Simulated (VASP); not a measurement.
# K2Pd (P1) in VASP: single point with PBEsol

Aim: the single point of K2Pd with PBEsol.

Program: VASP 6.6.1. These are calculated values, not measurements. Logs are shortened: lines on timing, memory, paths and dates and some standing lists are left out, and cuts for length are marked.

## Step 1: The cell of the first run

The typed cell holds 3 atoms: a = 5.657 Å, b = 5.657 Å, c = 3.333 Å, α = 90.00°, β = 90.00°, γ = 90.00°.

## Step 2: Single point, PBEsol (atom 3 moved 0.15 Å)

The input, INCAR:

```
SYSTEM = K2Pd
ALGO = Normal
EDIFF = 1E-7
ENCUT = 520
GGA = PS
ISIF = 2
ISMEAR = 0
LASPH = .True.
LCHARG = .False.
LREAL = .False.
LWAVE = .False.
NBANDS = 21
NELM = 100
PREC = Accurate
SIGMA = 0.15
```

The input, KPOINTS:

```
k-points
0
Gamma
  6 6 10
  0 0 0
```

The input, POSCAR:

```
K2Pd
1.0
    5.6568017265      0.0000000000      0.0000000000
    0.0000000000      5.6568017265      0.0000000000
    0.0000000000      0.0000000000      3.3334218237
K Pd
2 1
Direct
   -0.0003551399      0.5077059398      0.4926775445
    0.4996448601      0.0077059398      0.4926775445
    0.0007102797     -0.0154118796      0.0146449110
```

Potentials or basis: VASP PAW PBE potentials, release 64 (K_sv, Pd).

Run with:

```bash
> cat potpaw_PBE.64/K_sv/POTCAR potpaw_PBE.64/Pd/POTCAR > POTCAR
> mpirun -np 1 vasp_std > vasp.out
```

OUTCAR:

```text
SYSTEM = K2Pd
   EDIFF = 1E-7
   ENCUT = 520
   GGA = PS
   ISIF = 2
   ISMEAR = 0
   LASPH = .True.
   LREAL = .False.
   NELM = 100
   PREC = Accurate

 ion  position               nearest neighbor table
   1  1.000  0.508  0.493-   3 3.13   3 3.21   3 3.36   3 3.43
   2  0.500  0.008  0.493-   3 3.24   3 3.25   3 3.32   3 3.33
   3  0.001  0.985  0.015-   1 3.13   1 3.21   2 3.24   2 3.25   2 3.32   2 3.33   1 3.36   1 3.43

  LATTYP: Found a simple tetragonal cell.
 ALAT       =     5.6568017265
 C/A-ratio  =     0.5892767654

  Lattice vectors:

 A1 = (   5.6568017265,   0.0000000000,   0.0000000000)
 A2 = (   0.0000000000,   5.6568017265,   0.0000000000)
 A3 = (   0.0000000000,   0.0000000000,   3.3334218237)

Analysis of symmetry for initial positions (statically):
=====================================================================
 Subroutine PRICEL returns:
 Original cell was already a primitive cell.

 Routine SETGRP: Setting up the symmetry group for a
 simple tetragonal supercell.

 Subroutine GETGRP returns: Found  1 space group operations
 (whereof  1 operations were pure point group operations)
 out of a pool of 16 trial point group operations.

The static configuration has the point symmetry C_1 .

Analysis of symmetry for dynamics (positions and initial velocities):
=====================================================================
 Subroutine PRICEL returns:
 Original cell was already a primitive cell.

 Routine SETGRP: Setting up the symmetry group for a
 simple tetragonal supercell.

 Subroutine GETGRP returns: Found  1 space group operations
 (whereof  1 operations were pure point group operations)
 out of a pool of 16 trial point group operations.

The dynamic configuration has the point symmetry C_1 .

 Subroutine INISYM returns: Found  1 space group operations
 (whereof  1 operations are pure point group operations),
 and found     1 'primitive' translations

----------------------------------------------------------------------------------------

                                     Primitive cell

  volume of cell :     106.6675

  direct lattice vectors                    reciprocal lattice vectors
     5.656801727  0.000000000  0.000000000     0.176778337  0.000000000  0.000000000
     0.000000000  5.656801727  0.000000000     0.000000000  0.176778337  0.000000000
     0.000000000  0.000000000  3.333421824     0.000000000  0.000000000  0.299992036

  length of vectors
     5.656801727  5.656801727  3.333421824     0.176778337  0.176778337  0.299992036

  position of ions in fractional coordinates (direct lattice)
     0.999644860  0.507705940  0.492677544
     0.499644860  0.007705940  0.492677544
     0.000710280  0.984588120  0.014644911

  ion indices of the primitive-cell ions
   primitive index   ion index
                 1           1
                 2           2
                 3           3

----------------------------------------------------------------------------------------

 KPOINTS: k-points

Automatic generation of k-mesh.
 Grid dimensions read from file:
 generate k-points for:    6    6   10

 Generating k-lattice:

  Cartesian coordinates                     Fractional coordinates (reciprocal lattice)
     0.029463056  0.000000000  0.000000000     0.166666667  0.000000000  0.000000000
     0.000000000  0.029463056  0.000000000     0.000000000  0.166666667  0.000000000
     0.000000000  0.000000000  0.029999204     0.000000000  0.000000000  0.100000000

  Length of vectors
     0.029463056  0.029463056  0.029999204

  Shift w.r.t. Gamma in fractional coordinates (k-lattice)
     0.000000000  0.000000000  0.000000000

 Subroutine IBZKPT returns following result:
 ===========================================

 Found    184 irreducible k-points:

 Following reciprocal coordinates:
            Coordinates               Weight
  0.000000  0.000000  0.000000      1.000000
  0.166667  0.000000  0.000000      2.000000
  0.000000  0.166667  0.000000      2.000000
  0.333333  0.000000  0.000000      2.000000
  0.000000  0.333333  0.000000      2.000000
  0.500000  0.000000  0.000000      1.000000
[... 16 lines left out ...]
  0.000000  0.166667  0.100000      2.000000
 -0.166667  0.000000  0.100000      2.000000
 [... further k-points ...]
   k-points           NKPTS =    184   k-points in BZ     NKDIM =    184   number of bands    NBANDS=     21
   number of dos      NEDOS =    301   number of ions     NIONS =      3
   total plane-waves  NPLWV =  49392
   dimension x,y,z NGX =    42 NGY =   42 NGZ =   28
   dimension x,y,z NGXF=    84 NGYF=   84 NGZF=   56
   ions per type =               2   1
   NGX,Y,Z   is equivalent  to a cutoff of  12.34, 12.34, 13.96 a.u.
   NGXF,Y,Z  is equivalent  to a cutoff of  24.69, 24.69, 27.93 a.u.
 SYSTEM =  K2Pd
   PREC   = accura    normal or accurate (medium, high low for compatibility)
   ISTART =      0    job   : 0-new  1-cont  2-samecut
   ICHARG =      2    charge: 1-file 2-atom 10-const
   ISPIN  =      1    spin polarized calculation?
   LNONCOLLINEAR =      F non collinear calculations
   LSORBIT =      F    spin-orbit coupling
   LASPH  =      T    aspherical Exc in radial PAW
   ENCUT  =  520.0 eV  38.22 Ry    6.18 a.u.  10.52 10.52  6.20*2*pi/ulx,y,z
   NELM   =    100;   NELMIN=  2; NELMDL= -5     # of ELM steps
   EDIFF  = 0.1E-06   stopping-criterion for ELM
   LREAL  =      F    real-space projection
   EDIFFG = 0.1E-05   stopping-criterion for IOM
   NSW    =      0    number of steps for IOM
   IBRION =     -1    ionic relax: 0-MD 1-quasi-New 2-CG
   NFREE  =      0    steps in history (QN), initial steepest desc. (CG)
   ISIF   =      2    stress and relaxation
   ISYM   =      2    0-nonsym 1-usesym 2-fastsym
   POTIM  = 0.5000    time-step for ionic-motion
   TEBEG  =    0.0;   TEEND  =   0.0 temperature during run
   PSTRESS=    0.0 pullay stress
   NELECT =      28.0000    total number of electrons
   NUPDOWN=      -1.0000    fix difference up-down
   EMIN   =  10.00;   EMAX   =-10.00  energy-range for DOS
   EFERMI =   0.00;   METHOD = LEGACY
   ISMEAR =     0;   SIGMA  =   0.15  broadening in eV -4-tet -1-fermi 0-gaus
   EFERMI_NEDOS =   21; number of points for ismear=-14 and -15
   IALGO  =     38    algorithm
   IMIX   =      4    mixing-type and parameters
     AMIX     =   0.40;   BMIX     =  1.00
     AMIX_MAG =   1.60;   BMIX_MAG =  1.00
  volume/ion in A,a.u.               =      35.56       239.94
  Fermi-wavevector in a.u.,A,eV,Ry     =   1.048214  1.980838 14.949447  1.098753
  Thomas-Fermi vector in A             =   2.183127
   LORBIT       =      0    0 simple, 1 ext, 2 COOP (PROOUT), +10 PAW based schemes
   GGA     = PS    functional components
   LHFCALC =     F    Hartree Fock is set to
   AEXX    =    0.0000 exact exchange contribution
   IVDW    =     0    specifies the selected vdW correction
   LEPSILON=     F    determine dielectric tensor
   LRPA    =     F    only Hartree local field effects (RPA)
 non-spin polarized calculation
 Gauss-broadening in eV      SIGMA  =   0.15
  energy-cutoff  :      520.00
  volume of cell :      106.67
 maximum number of plane-waves:      2908
   NGX = 21   NGY = 21   NGZ = 13

 number of electron      27.9999999 magnetization

 Free energy of the ion-electron system (eV)
  ---------------------------------------------------
  ext. energy  EPLUGINS =         0.00000000
  ---------------------------------------------------
  free energy    TOTEN  =        -7.53166566 eV

  energy without entropy =       -7.51484569  energy(sigma->0) =       -7.52325568

 E-fermi :   1.6544     XC(G=0):  -7.8362

 val. band max:        1.5975835776   @ k =  -0.1667   0.5000   0.2000
 cond. band min:       1.6687584308   @ k =  -0.3333   0.1667  -0.4000
 fundamental gap:      0.0711748532
 Fermi energy:         1.6543807213

 k-point     1 :       0.0000    0.0000    0.0000
  band No.  band energies     occupation
      1     -29.4844      2.00000
      2     -29.4562      2.00000
      3     -13.1586      2.00000
      4     -13.1483      2.00000
      5     -12.9202      2.00000
      6     -12.9146      2.00000
[... 13 lines left out ...]
     20       5.6866      0.00000
     21       8.7366      0.00000

 k-point     2 :       0.1667    0.0000    0.0000
  band No.  band energies     occupation
      1     -29.4830      2.00000
      2     -29.4575      2.00000
      3     -13.1510      2.00000
      4     -13.1423      2.00000
      5     -12.9340      2.00000
      6     -12.9226      2.00000
[... 13 lines left out ...]
     20       5.6360      0.00000
     21       7.8037      0.00000

 k-point     3 :       0.0000    0.1667    0.0000
  band No.  band energies     occupation
      1     -29.4830      2.00000
      2     -29.4574      2.00000
      3     -13.1531      2.00000
      4     -13.1402      2.00000
      5     -12.9289      2.00000
      6     -12.9279      2.00000
[... 13 lines left out ...]
     20       5.6448      0.00000
     21       7.7879      0.00000

 k-point     4 :       0.3333    0.0000    0.0000
  band No.  band energies     occupation
      1     -29.4794      2.00000
      2     -29.4607      2.00000
      3     -13.1340      2.00000
      4     -13.1270      2.00000
      5     -12.9646      2.00000
      6     -12.9406      2.00000
[... 13 lines left out ...]
     20       5.9625      0.00000
     21       6.8569      0.00000

 k-point     5 :       0.0000    0.3333    0.0000
  band No.  band energies     occupation
      1     -29.4797      2.00000
      2     -29.4605      2.00000
      3     -13.1394      2.00000
      4     -13.1215      2.00000
      5     -12.9569      2.00000
      6     -12.9487      2.00000
[... 13 lines left out ...]
     20       5.9742      0.00000
     21       6.8457      0.00000
[... 382 lines left out ...]
     20       5.8206      0.00000
     21       8.3452      0.00000

 k-point    22 :       0.1667    0.0000    0.1000
  band No.  band energies     occupation
      1     -29.4747      2.00000
      2     -29.4493      2.00000
      3     -13.1407      2.00000
      4     -13.1318      2.00000
      5     -12.9246      2.00000
      6     -12.9136      2.00000
[... 13 lines left out ...]
     20       5.7960      0.00000
     21       7.7167      0.00000

 k-point    23 :       0.0000    0.1667    0.1000
  band No.  band energies     occupation
      1     -29.4747      2.00000
      2     -29.4493      2.00000
      3     -13.1427      2.00000
      4     -13.1298      2.00000
      5     -12.9199      2.00000
      6     -12.9184      2.00000
[... 13 lines left out ...]
     20       5.8132      0.00000
     21       7.7027      0.00000

 k-point    24 :      -0.1667    0.0000    0.1000
  band No.  band energies     occupation
      1     -29.4747      2.00000
      2     -29.4493      2.00000
      3     -13.1407      2.00000
      4     -13.1318      2.00000
      5     -12.9246      2.00000
      6     -12.9136      2.00000
[... 13 lines left out ...]
     20       5.7963      0.00000
     21       7.7168      0.00000

 [... further k-points ...]
[... 5 lines left out ...]
  --------------------------------------------------------------------------------------
  -------------------------------------------------------------------------------------
  Total        0.0202415      0.1094573      0.0996383      0.0023042     -0.0238721      0.0010448
  in kB        0.3040337      1.6440806      1.4965968      0.0346099     -0.3585664      0.0156934
  external PRESSURE =       1.1482370 kB  Pullay stress =       0.0000000 kB

 VOLUME and BASIS-vectors are now :
 -----------------------------------------------------------------------------
  energy-cutoff  :      520.00
  volume of cell :      106.67
      direct lattice vectors                 reciprocal lattice vectors
     5.656801727  0.000000000  0.000000000     0.176778337  0.000000000  0.000000000
     0.000000000  5.656801727  0.000000000     0.000000000  0.176778337  0.000000000
     0.000000000  0.000000000  3.333421824     0.000000000  0.000000000  0.299992036

 POSITION                                       TOTAL-FORCE (eV/Angst)
 -----------------------------------------------------------------------------------
      5.65479      2.87199      1.64230         0.000923     -0.183572      0.035856
      2.82639      0.04359      1.64230         0.008217     -0.022433      0.033728
      0.00402      5.56962      0.04882        -0.009140      0.206005     -0.069584
 -----------------------------------------------------------------------------------
    total drift:                                0.000072      0.000097     -0.000128

  FREE ENERGIE OF THE ION-ELECTRON SYSTEM (eV)
  ---------------------------------------------------
  free  energy   TOTEN  =        -7.5316656647 eV

  energy  without entropy=       -7.5148456947  energy(sigma->0) =       -7.52325568
```

Run time: 3.6 min. Hardware: 1 thread of AMD EPYC 9R45 (Zen 5), shared host; peak memory 0.47 GiB.

Results:

```
Free energy            : -7.5317 eV
Pressure               : 0.1 GPa
Largest force          : 0.218 eV/Å
Band gap on the k mesh : zero (bands 14 and 15 overlap by 2.13 eV)
```

Forces in eV/Å, atoms in the order of the input:
```
K    0.001 -0.184  0.036
K    0.008 -0.022  0.034
Pd  -0.009  0.206 -0.070
```

Stress tensor (GPa, compression positive):
```
 0.03  0.00  0.00
 0.00  0.16 -0.04
 0.00 -0.04  0.15
```

Caveat: the cell differs from its parent crystal (atom 3 moved 0.15 Å); the PAW data sets were made with another functional, which shifts forces and pressure a little.

The gap in the log of VASP goes by the Fermi energy; the results here count the filled bands.